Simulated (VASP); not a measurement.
## Band-edge properties of SnSe2

Wanted: where the band edges of SnSe2 lie, how heavy the carriers are and how strain moves the gap. The start is a cell from a database of measured crystal structures.

Method: PBE; plane waves and PAW (Sn_d, Se), in the first sound run; inputs show where later runs differ, in VASP 6.6.1.

Most raw output is cut from this account.

### Step 1. The starting structure

The structure is trigonal, space group P-3m1 (No. 164). Conventional cell: a = 3.811 Å, b = 3.811 Å, c = 6.136 Å, α = 90.00°, β = 90.00°, γ = 120.00°. Sn has 6 Se at 2.68 Å nearest. Nearest to Se lie 3 Sn at 2.68 Å. Farther neighbours and most contacts between anions are not listed.

### Step 2. Relaxation of the atoms

The cell is kept as given; the atoms are relaxed first, so that no residual force shifts the band edges.

File INCAR:

```
SYSTEM = SnSe2
PREC = Accurate
ENCUT = 400
EDIFF = 1E-06
NELM = 100
ISMEAR = 0
SIGMA = 0.02
LREAL = .FALSE.
ALGO = Normal
GGA = PE
NBANDS = 19
LORBIT = 11
LWAVE = .FALSE.
LCHARG = .FALSE.
KPAR = 4
IBRION = 2
NSW = 40
ISIF = 2
EDIFFG = -0.005
```

File POSCAR:

```
SnSe2
1.0
    3.8110000810      0.0000000000      0.0000000000
   -1.9055000400      3.3004228840      0.0000000000
    0.0000000000      0.0000000000      6.1360000000
Sn Se
1 2
Direct
    0.0000000000      0.0000000000      0.0000000000
    0.3333333330      0.6666666670      0.2490000000
    0.6666666670      0.3333333330      0.7510000000
```

File KPOINTS:

```
Automatic mesh
0
Gamma
8 8 6
0 0 0
```

The projector-augmented-wave data sets are Sn_d and Se (PBE family, release 64).

Started as:

```bash
$ mpirun -np 4 vasp_std
```

Run time: 17 s. Hardware: 4 MPI ranks of AMD EPYC 9R45, shared host; peak memory 0.72 GiB; 55 s of CPU time.

The gap is read on the k-mesh alone, so it is an upper bound where the band edges lie off the mesh. The run keeps the 12 symmetry operations of its start, so it cannot find a distortion of lower symmetry.

Relaxation path:

| step | energy less that of the first step (eV) | largest force (eV/Å) |
| --- | --- | --- |
| 1 | 0.0000 | 0.8068 |
| 2 | -0.0465 | 0.3914 |
| 3 | -0.0615 | 0.0017 |

The atoms that moved most (Å):

| atom | dx | dy | dz | length |
| --- | --- | --- | --- | --- |
| Se2 | 0.000 | 0.000 | 0.078 | 0.078 |
| Se3 | 0.000 | 0.000 | -0.078 | 0.078 |

Final coordinates:

```xyz
3
Lattice="3.8110 0.0000 0.0000 -1.9055 3.3004 0.0000 0.0000 0.0000 6.1360" Properties=species:S:1:pos:R:3 pbc="T T T"
Sn    0.0000    0.0000    0.0000
Se    0.0000    2.2003    1.6058
Se    1.9055    1.1001    4.5302
```

This step gave:

```
electronic steps               : 24
electrons                      : 26
bands                          : 19
irreducible k points           : 50
symmetry operations            : 12
free energy (TOTEN)            : -11.80 eV
Fermi energy                   : 4.361 eV
pressure                       : 2.689 GPa
metallic                       : no
valence top at k               : 0.125, 0, 0.1667
conduction bottom at k         : 0.5, 0, 0.3333
least direct gap at k          : 0, 0, 0
gap on the k-mesh              : 0.5619 eV
least direct gap on the k-mesh : 1.079 eV
```

The relaxation ends 20 meV an atom lower, with a largest force of 0.0017 eV/Å.

### Step 3. Bands on a dense mesh

A dense even mesh and a path are solved together, since either alone can miss a band edge.

INCAR, as its differences from that of step 2:

```diff
@@ -10,3 +10,3 @@
 GGA = PE
-NBANDS = 19
+NBANDS = 26
 LORBIT = 11
@@ -15,5 +15,2 @@
 KPAR = 4
-IBRION = 2
-NSW = 40
 ISIF = 2
-EDIFFG = -0.005
```

File POSCAR:

```
SnSe2
1.0
    3.8110000810      0.0000000000      0.0000000000
   -1.9055000400      3.3004228840      0.0000000000
    0.0000000000      0.0000000000      6.1360000000
Sn Se
1 2
Direct
    0.0000000000      0.0000000000      0.0000000000
    0.3333333330      0.6666666670      0.2616983547
    0.6666666670      0.3333333330      0.7383016453
```

File KPOINTS:

```
Automatic mesh
0
Gamma
12 12 8
0 0 0
```

File KPOINTS_OPT:

```
Line mode
24
Line-mode
Reciprocal
  0.00000000   0.00000000   0.00000000 GAMMA
  0.50000000   0.00000000   0.00000000 M

  0.50000000   0.00000000   0.00000000 M
  0.33333333   0.33333333   0.00000000 K

  0.33333333   0.33333333   0.00000000 K
  0.00000000   0.00000000   0.00000000 GAMMA

  0.00000000   0.00000000   0.00000000 GAMMA
  0.00000000   0.00000000   0.50000000 A

  0.00000000   0.00000000   0.50000000 A
  0.50000000   0.00000000   0.50000000 L

  0.50000000   0.00000000   0.50000000 L
  0.33333333   0.33333333   0.50000000 H

  0.33333333   0.33333333   0.50000000 H
  0.00000000   0.00000000   0.50000000 A

  0.50000000   0.00000000   0.50000000 L
  0.50000000   0.00000000   0.00000000 M

  0.33333333   0.33333333   0.00000000 K
  0.33333333   0.33333333   0.50000000 H
```

Started as:

```bash
$ mpirun -np 4 vasp_std
```

Run time: 58 s. Hardware: 4 MPI ranks; peak memory 1.4 GiB; 3 min of CPU time.

Numbers from this step:

| Property | Result |
| --- | --- |
| electronic steps | 12 |
| bands | 26 |
| irreducible k points | 131 |
| free energy (TOTEN) | -11.81 eV |
| Fermi energy | 4.414 eV |
| pressure | 2.677 GPa |
| least gap on mesh and path | 0.4922 eV |
| least direct gap on mesh and path | 1.079 eV |
| valence top at k | 0.08333, 0.08333, 0 |
| conduction bottom at k | 0, 0.4167, 0.375 |

Electronic bands along the path, in eV, zero at the valence-band top; v1 is the highest filled band, c1 the lowest empty one:

| point | v4 | v3 | v2 | v1 | c1 | c2 | c3 | c4 |
| --- | --- | --- | --- | --- | --- | --- | --- | --- |
| Γ | -0.56 | -0.36 | -0.36 | -0.18 | 0.90 | 3.10 | 4.63 | 4.63 |
| 0.52 of the way | -2.49 | -1.88 | -0.38 | -0.13 | 1.82 | 3.82 | 5.16 | 5.50 |
| M | -3.13 | -2.50 | -1.54 | -0.30 | 1.16 | 3.62 | 5.07 | 5.14 |
| 0.48 of the way | -3.10 | -3.01 | -1.53 | -1.30 | 1.25 | 4.97 | 5.21 | 6.04 |
| K | -3.56 | -3.28 | -1.81 | -1.81 | 0.92 | 6.18 | 6.18 | 6.99 |
| 0.48 of the way | -3.40 | -1.46 | -1.36 | -0.32 | 1.89 | 4.92 | 5.03 | 5.52 |
| Γ | -0.56 | -0.36 | -0.36 | -0.18 | 0.90 | 3.10 | 4.63 | 4.63 |
| 0.48 of the way | -0.65 | -0.65 | -0.24 | -0.24 | 1.84 | 3.08 | 4.48 | 4.48 |
| A | -0.70 | -0.70 | -0.14 | -0.14 | 2.53 | 2.97 | 4.31 | 4.31 |
| 0.48 of the way | -1.92 | -1.57 | -1.49 | -0.47 | 1.56 | 4.48 | 5.45 | 5.62 |
| L | -2.26 | -2.06 | -0.98 | -0.81 | 0.62 | 3.95 | 4.59 | 5.71 |
| 0.52 of the way | -3.51 | -2.87 | -0.66 | -0.51 | 1.55 | 4.17 | 4.89 | 5.50 |
| H | -4.19 | -3.75 | -0.44 | -0.44 | 2.21 | 4.24 | 4.24 | 5.78 |
| 0.48 of the way | -2.75 | -2.10 | -1.01 | -0.89 | 2.01 | 4.45 | 5.54 | 5.66 |
| A | -0.70 | -0.70 | -0.14 | -0.14 | 2.53 | 2.97 | 4.31 | 4.31 |
| jump to L | -2.26 | -2.06 | -0.98 | -0.81 | 0.62 | 3.95 | 4.59 | 5.71 |
| 0.48 of the way | -2.67 | -2.38 | -0.97 | -0.57 | 0.62 | 3.92 | 5.28 | 5.55 |
| M | -3.13 | -2.50 | -1.54 | -0.30 | 1.16 | 3.62 | 5.07 | 5.14 |
| jump to K | -3.56 | -3.28 | -1.81 | -1.81 | 0.92 | 6.18 | 6.18 | 6.99 |
| 0.52 of the way | -3.96 | -3.54 | -1.07 | -1.07 | 1.56 | 5.09 | 5.09 | 6.40 |
| H | -4.19 | -3.75 | -0.44 | -0.44 | 2.21 | 4.24 | 4.24 | 5.78 |

Of the projections kept (Sn, Se), the largest for each band there; the rest of the weight can lie on other orbitals:

| point | v4 | v3 | v2 | v1 | c1 | c2 | c3 | c4 |
| --- | --- | --- | --- | --- | --- | --- | --- | --- |
| Γ | Se 0.80 | Se 0.93 | Se 0.93 | Se 0.86 | Se 0.58 | Sn 0.55 | Sn 0.72 | Sn 0.72 |
| M | Se 0.77 | Se 0.70 | Se 0.85 | Se 0.93 | Se 0.61 | Sn 0.57 | Sn 0.60 | Se 0.65 |
| K | Se 0.67 | Se 0.64 | Se 0.92 | Se 0.92 | Se 0.58 | Se 0.62 | Se 0.62 | Sn 0.50 |
| Γ | Se 0.80 | Se 0.93 | Se 0.93 | Se 0.86 | Se 0.58 | Sn 0.55 | Sn 0.72 | Sn 0.72 |
| A | Se 0.82 | Se 0.82 | Se 0.92 | Se 0.92 | Se 0.62 | Sn 0.64 | Sn 0.75 | Sn 0.75 |
| L | Se 0.67 | Se 0.72 | Se 0.89 | Se 0.93 | Se 0.59 | Se 0.65 | Sn 0.59 | Sn 0.52 |

At this level the gap is 0.49 eV. At 2.7 GPa the cell is away from the equilibrium volume of this level: left free, it would expand.

### Step 4. Bands with spin-orbit coupling

This step: PBE, spin-orbit coupling; plane waves and PAW (Sn_d, Se) (VASP 6.6.1).

Spin-orbit coupling can split and shift the band edges, more so for heavy elements, so the bands are solved again with spinors.

INCAR, as its differences from that of step 3:

```diff
@@ -10,3 +10,8 @@
 GGA = PE
-NBANDS = 26
+LNONCOLLINEAR = .TRUE.
+MAGMOM = 0 0 0 0 0 0 0 0 0
+NBANDS = 38
+GGA_COMPAT = .FALSE.
+LASPH = .TRUE.
+LSORBIT = .TRUE.
 LORBIT = 11
```

POSCAR is that of step 3.

File KPOINTS:

```
Automatic mesh
0
Gamma
8 8 6
0 0 0
```

KPOINTS_OPT, as its differences from that of step 3:

```diff
@@ -1,3 +1,3 @@
 Line mode
-24
+16
 Line-mode
```

Started as:

```bash
$ mpirun -np 4 vasp_ncl
```

Run time: 1.8 min. Hardware: 4 MPI ranks; peak memory 1.8 GiB.

LASPH is switched on together with spin-orbit coupling, so the change from the scalar run holds both.

Numbers from this step:

- electronic steps: 13
- bands: 38
- irreducible k points: 50
- free energy (TOTEN): -11.90 eV
- Fermi energy: 4.436 eV
- pressure: 2.723 GPa
- least gap on mesh and path: 0.5014 eV
- least direct gap on mesh and path: 1.011 eV
- valence top at k: 0.06667, 0.06667, 0
- conduction bottom at k: 0.5, 0, 0.3333

The spin moment in the PAW sphere vanishes on all atoms.

On-site spin-orbit energy by atom:

| atom | on-site spin-orbit energy (eV) |
| --- | --- |
| Sn1 | -0.0903 |
| Se2 | -0.0460 |
| Se3 | -0.0460 |

Electronic bands along the path, in eV, zero at the valence-band top; v1 is the highest filled band, c1 the lowest empty one:

| point | v4 | v3 | v2 | v1 | c1 | c2 | c3 | c4 |
| --- | --- | --- | --- | --- | --- | --- | --- | --- |
| Γ | -0.26 | -0.26 | -0.13 | -0.13 | 0.88 | 0.88 | 3.03 | 3.03 |
| 0.53 of the way | -0.48 | -0.48 | -0.13 | -0.13 | 1.76 | 1.76 | 3.77 | 3.77 |
| M | -1.59 | -1.59 | -0.33 | -0.33 | 1.14 | 1.14 | 3.57 | 3.57 |
| 0.47 of the way | -1.59 | -1.59 | -1.27 | -1.27 | 1.22 | 1.22 | 4.85 | 4.85 |
| K | -1.87 | -1.87 | -1.82 | -1.82 | 0.89 | 0.89 | 6.06 | 6.06 |
| 0.47 of the way | -1.44 | -1.44 | -0.37 | -0.37 | 1.82 | 1.82 | 4.85 | 4.85 |
| Γ | -0.26 | -0.26 | -0.13 | -0.13 | 0.88 | 0.88 | 3.03 | 3.03 |
| 0.47 of the way | -0.43 | -0.43 | -0.14 | -0.14 | 1.79 | 1.79 | 3.01 | 3.01 |
| A | -0.32 | -0.32 | -0.04 | -0.04 | 2.51 | 2.51 | 2.89 | 2.89 |
| 0.53 of the way | -1.50 | -1.50 | -0.55 | -0.55 | 1.35 | 1.35 | 4.42 | 4.42 |
| L | -1.09 | -1.09 | -0.79 | -0.79 | 0.60 | 0.60 | 3.90 | 3.90 |
| 0.53 of the way | -0.71 | -0.71 | -0.51 | -0.51 | 1.55 | 1.55 | 4.13 | 4.13 |
| H | -0.52 | -0.52 | -0.43 | -0.43 | 2.18 | 2.18 | 4.11 | 4.11 |
| 0.47 of the way | -1.07 | -1.07 | -0.88 | -0.88 | 1.97 | 1.97 | 4.38 | 4.38 |
| A | -0.32 | -0.32 | -0.04 | -0.04 | 2.51 | 2.51 | 2.89 | 2.89 |
| jump to L | -1.09 | -1.09 | -0.79 | -0.79 | 0.60 | 0.60 | 3.90 | 3.90 |
| 0.47 of the way | -1.04 | -1.04 | -0.58 | -0.58 | 0.59 | 0.59 | 3.88 | 3.88 |
| M | -1.59 | -1.59 | -0.33 | -0.33 | 1.14 | 1.14 | 3.57 | 3.57 |
| jump to K | -1.87 | -1.87 | -1.82 | -1.82 | 0.89 | 0.89 | 6.06 | 6.06 |
| 0.53 of the way | -1.11 | -1.11 | -1.04 | -1.04 | 1.55 | 1.55 | 4.94 | 4.94 |
| H | -0.52 | -0.52 | -0.43 | -0.43 | 2.18 | 2.18 | 4.11 | 4.11 |

Of the projections kept (Sn, Se), the largest for each band there; the rest of the weight can lie on other orbitals:

| point | v4 | v3 | v2 | v1 | c1 | c2 | c3 | c4 |
| --- | --- | --- | --- | --- | --- | --- | --- | --- |
| Γ | Se 0.92 | Se 0.92 | Se 0.85 | Se 0.85 | Se 0.58 | Se 0.58 | Sn 0.55 | Sn 0.55 |
| M | Se 0.85 | Se 0.85 | Se 0.92 | Se 0.92 | Se 0.61 | Se 0.61 | Sn 0.57 | Sn 0.57 |
| K | Se 0.92 | Se 0.92 | Se 0.93 | Se 0.93 | Se 0.58 | Se 0.58 | Se 0.62 | Se 0.62 |
| Γ | Se 0.92 | Se 0.92 | Se 0.85 | Se 0.85 | Se 0.58 | Se 0.58 | Sn 0.55 | Sn 0.55 |
| A | Se 0.92 | Se 0.92 | Se 0.92 | Se 0.92 | Se 0.62 | Se 0.62 | Sn 0.64 | Sn 0.64 |
| L | Se 0.90 | Se 0.90 | Se 0.92 | Se 0.92 | Se 0.59 | Se 0.59 | Se 0.65 | Se 0.65 |

### Step 5. Dielectric tensor, Born charges and zone-centre modes

This step: PBE; plane waves and PAW (Sn_d, Se) (VASP 6.6.1).

Perturbation theory gives the screening, the Born charges and the zone-centre modes; it wants a tight threshold.

File INCAR:

```
SYSTEM = SnSe2
PREC = Accurate
ENCUT = 400
EDIFF = 1E-08
NELM = 100
ISMEAR = 0
SIGMA = 0.02
LREAL = .FALSE.
ALGO = Normal
GGA = PE
NBANDS = 19
LORBIT = 11
LWAVE = .FALSE.
LCHARG = .FALSE.
KPAR = 4
IBRION = 8
LEPSILON = .TRUE.
```

POSCAR is that of step 4.

File KPOINTS:

```
Automatic mesh
0
Gamma
12 12 8
0 0 0
```

Started as:

```bash
$ mpirun -np 4 vasp_std
```

The job ended after 11 min (4 MPI ranks; peak memory 4.9 GiB).

Energies printed during the response cycles are not total energies of the cell. The dielectric response converges more slowly with the mesh than energies do, so tensor and charges may still move on a finer one.

This step gave:

```
bands                          : 19
irreducible k points           : 131
pressure of the cell           : 2.669 GPa
largest force of the cell      : 0.003368 eV/Å
Fermi energy                   : 4.377 eV
valence top at k               : 0.08333, 0.08333, 0
conduction bottom at k         : 0, 0.4167, 0.375
gap on the k-mesh              : 0.4923 eV
least direct gap on the k-mesh : 1.080 eV
```

Electronic dielectric tensor with local fields:

```
12.71  0.00  0.00
 0.00 12.71  0.00
 0.00  0.00 11.11
```

Ionic part of the static dielectric tensor:

```
11.73  0.00  0.00
 0.00 11.73  0.00
 0.00  0.00  0.78
```

Born effective charge (e), principal values of the symmetric part by kind of site:

| atom | atoms with these values | low | middle | high | mean |
| --- | --- | --- | --- | --- | --- |
| Sn1 | 1 | 2.25 | 5.12 | 5.12 | 4.16 |
| Se2 | 2 | -2.56 | -2.56 | -1.12 | -2.08 |

In full for Sn1:

```
5.12 0.00 0.00
0.00 5.12 0.00
0.00 0.00 2.25
```

Lines of the infrared spectrum (strongest = 100):

| position (cm⁻¹) | lines merged | squared mode dipole, relative |
| --- | --- | --- |
| 120 | 2 | 0.0 |
| 145 | 2 | 100 |
| 183 | 1 | 0.0 |
| 246 | 1 | 10 |

Transverse limit, no LO-TO splitting. The modes at Γ (shares of kinetic energy by element, %):

| mode | frequency (cm⁻¹) | symmetry | IR | Sn % | Se % |
| --- | --- | --- | --- | --- | --- |
| 1 | -0.4 | acoustic | 1.7e-7 | 43 | 57 |
| 2 | -0.2 | acoustic | 8.8e-7 | 43 | 57 |
| 3 | -0.2 | acoustic | 8.8e-7 | 43 | 57 |
| 4 | 120.2 | Eg | 0 | 0 | 100 |
| 5 | 120.2 | Eg | 0 | 0 | 100 |
| 6 | 144.8 | Eu | 0.39 | 57 | 43 |
| 7 | 144.8 | Eu | 0.39 | 57 | 43 |
| 8 | 182.8 | A1g | 0 | 0 | 100 |
| 9 | 245.9 | A2u | 0.074 | 57 | 43 |

Displacements in mode 5 (120.2 cm⁻¹), the largest set to 1:
```
Sn1  0.00  0.00  0.00
Se2  0.94  1.00  0.00
Se3 -0.94 -1.00  0.00
```

Displacements in mode 7 (144.8 cm⁻¹), the largest set to 1:
```
Sn1 -0.94 -1.00  0.00
Se2  0.71  0.75  0.00
Se3  0.71  0.75  0.00
```

### Step 6. Bands on the mesh of the strain series

The unstrained gap is taken on the mesh of the strained cells, so that mesh errors cancel.

File INCAR:

```
SYSTEM = SnSe2
PREC = Accurate
ENCUT = 400
EDIFF = 1E-06
NELM = 100
ISMEAR = 0
SIGMA = 0.02
LREAL = .FALSE.
ALGO = Normal
GGA = PE
NBANDS = 26
LORBIT = 11
LWAVE = .FALSE.
LCHARG = .FALSE.
KPAR = 4
ISIF = 2
```

POSCAR is that of step 5.

File KPOINTS:

```
Automatic mesh
0
Gamma
8 8 6
0 0 0
```

KPOINTS_OPT is that of step 4.

Started as:

```bash
$ mpirun -np 4 vasp_std
```

Elapsed: 33 s, on 4 MPI ranks; peak memory 0.9 GiB; 1.7 min of CPU time.

Numbers from this step:

```yaml
electronic_steps: 12
bands: 26
irreducible_k_points: 50
free_energy_toten: -11.80 eV
fermi_energy: 4.366 eV
pressure: 2.683 GPa
least_gap_on_mesh_and_path: 0.5226 eV
least_direct_gap_on_mesh_and_path: 1.079 eV
valence_top_at_k: 0.08889, 0.08889, 0
conduction_bottom_at_k: 0.5, 0, 0.3333
```

The electronic bands at the labelled points (eV, zero at the valence-band top; v1 is the highest filled band, c1 the lowest empty one):

| point | v4 | v3 | v2 | v1 | c1 | c2 | c3 | c4 |
| --- | --- | --- | --- | --- | --- | --- | --- | --- |
| Γ | -0.56 | -0.36 | -0.36 | -0.18 | 0.90 | 3.10 | 4.63 | 4.63 |
| 0.53 of the way | -2.53 | -1.91 | -0.40 | -0.13 | 1.79 | 3.83 | 5.17 | 5.53 |
| M | -3.12 | -2.49 | -1.54 | -0.30 | 1.16 | 3.63 | 5.07 | 5.14 |
| 0.47 of the way | -3.07 | -3.01 | -1.52 | -1.26 | 1.25 | 4.93 | 5.18 | 6.02 |
| K | -3.56 | -3.27 | -1.81 | -1.81 | 0.93 | 6.18 | 6.18 | 6.99 |
| 0.47 of the way | -3.44 | -1.50 | -1.41 | -0.34 | 1.86 | 4.97 | 5.06 | 5.55 |
| Γ | -0.56 | -0.36 | -0.36 | -0.18 | 0.90 | 3.10 | 4.63 | 4.63 |
| 0.47 of the way | -0.64 | -0.64 | -0.24 | -0.24 | 1.82 | 3.09 | 4.48 | 4.48 |
| A | -0.70 | -0.70 | -0.14 | -0.14 | 2.53 | 2.97 | 4.31 | 4.31 |
| 0.53 of the way | -1.94 | -1.69 | -1.48 | -0.52 | 1.38 | 4.48 | 5.56 | 5.59 |
| L | -2.26 | -2.06 | -0.98 | -0.81 | 0.62 | 3.95 | 4.59 | 5.71 |
| 0.53 of the way | -3.54 | -2.90 | -0.65 | -0.50 | 1.58 | 4.18 | 4.86 | 5.53 |
| H | -4.19 | -3.75 | -0.43 | -0.43 | 2.22 | 4.24 | 4.24 | 5.78 |
| 0.47 of the way | -2.80 | -2.13 | -1.00 | -0.89 | 2.01 | 4.45 | 5.52 | 5.66 |
| A | -0.70 | -0.70 | -0.14 | -0.14 | 2.53 | 2.97 | 4.31 | 4.31 |
| jump to L | -2.26 | -2.06 | -0.98 | -0.81 | 0.62 | 3.95 | 4.59 | 5.71 |
| 0.47 of the way | -2.65 | -2.38 | -0.96 | -0.57 | 0.61 | 3.93 | 5.25 | 5.56 |
| M | -3.12 | -2.49 | -1.54 | -0.30 | 1.16 | 3.63 | 5.07 | 5.14 |
| jump to K | -3.56 | -3.27 | -1.81 | -1.81 | 0.93 | 6.18 | 6.18 | 6.99 |
| 0.53 of the way | -3.96 | -3.55 | -1.04 | -1.04 | 1.59 | 5.05 | 5.05 | 6.38 |
| H | -4.19 | -3.75 | -0.43 | -0.43 | 2.22 | 4.24 | 4.24 | 5.78 |

Of the projections kept (Sn, Se), the largest for each band there; the rest of the weight can lie on other orbitals:

(Unchanged from step 3.)

Between step 3 and this run (k-mesh 8×8×6 and points per path segment 16) the value for the least gap on mesh and path moves from 0.492 eV to 0.523 eV.

### Step 7. Strained cell, atoms relaxed, strain hydrostatic -0.5 %

Strain can move atoms inside the cell where symmetry leaves them free, so a relaxation comes before the gap is read.

INCAR, as its differences from that of step 6:

```diff
@@ -10,3 +10,3 @@
 GGA = PE
-NBANDS = 26
+NBANDS = 19
 LORBIT = 11
@@ -15,2 +15,5 @@
 KPAR = 4
+IBRION = 2
+NSW = 30
 ISIF = 2
+EDIFFG = -0.003
```

File POSCAR:

```
SnSe2
1.0
    3.7919450806      0.0000000000      0.0000000000
   -1.8959725398      3.2839207696      0.0000000000
    0.0000000000      0.0000000000      6.1053200000
Sn Se
1 2
Direct
    0.0000000000      0.0000000000      0.0000000000
    0.3333333330      0.6666666670      0.2616983547
    0.6666666670      0.3333333330      0.7383016453
```

KPOINTS is that of step 6.

Started as:

```bash
$ mpirun -np 4 vasp_std
```

Run time: 17 s. Hardware: 4 MPI ranks; peak memory 0.71 GiB.

The steps of the relaxation:

| step | energy less that of the first step (eV) | largest force (eV/Å) |
| --- | --- | --- |
| 1 | 0.0000 | 0.1244 |
| 2 | -0.0011 | 0.0639 |
| 3 | -0.0015 | 0.0005 |

The atoms that moved most (Å):

| atom | dx | dy | dz | length |
| --- | --- | --- | --- | --- |
| Se2 | 0.000 | 0.000 | 0.012 | 0.012 |
| Se3 | 0.000 | 0.000 | -0.012 | 0.012 |

Final coordinates:

```xyz
3
Lattice="3.7919 0.0000 0.0000 -1.8960 3.2839 0.0000 0.0000 0.0000 6.1053" Properties=species:S:1:pos:R:3 pbc="T T T"
Sn    0.0000    0.0000    0.0000
Se    0.0000    2.1893    1.6101
Se    1.8960    1.0946    4.4952
```

Numbers from this step:

| Item | Value |
| --- | --- |
| electronic steps | 24 |
| bands | 19 |
| free energy (TOTEN) | -11.78 eV |
| Fermi energy | 4.579 eV |
| pressure | 3.368 GPa |
| valence top at k | 0.125, 0, 0.1667 |
| gap on the k-mesh | 0.5324 eV |
| least direct gap on the k-mesh | 1.135 eV |

The relaxation ends 0.5 meV an atom lower, with a largest force of 5.2e-4 eV/Å.

(Continued in part 2 of 3.)

[Lines on the potential files, build, host, timing and source positions are cut from VASP's logs without a mark.]

[Logs are printed without paths, hosts, clocks, repeated set-up lines and the standing remarks that a program may print on its own settings, such as how far it seeks lower states.]

[Hosts, paths, dates, database ids (printed as entryN), source tags and the programs' standing remarks are cut or masked in the printed files.]

[In band tables of VASP the shares of atoms and orbitals are scaled to a sum of 1 inside the atoms' spheres.]
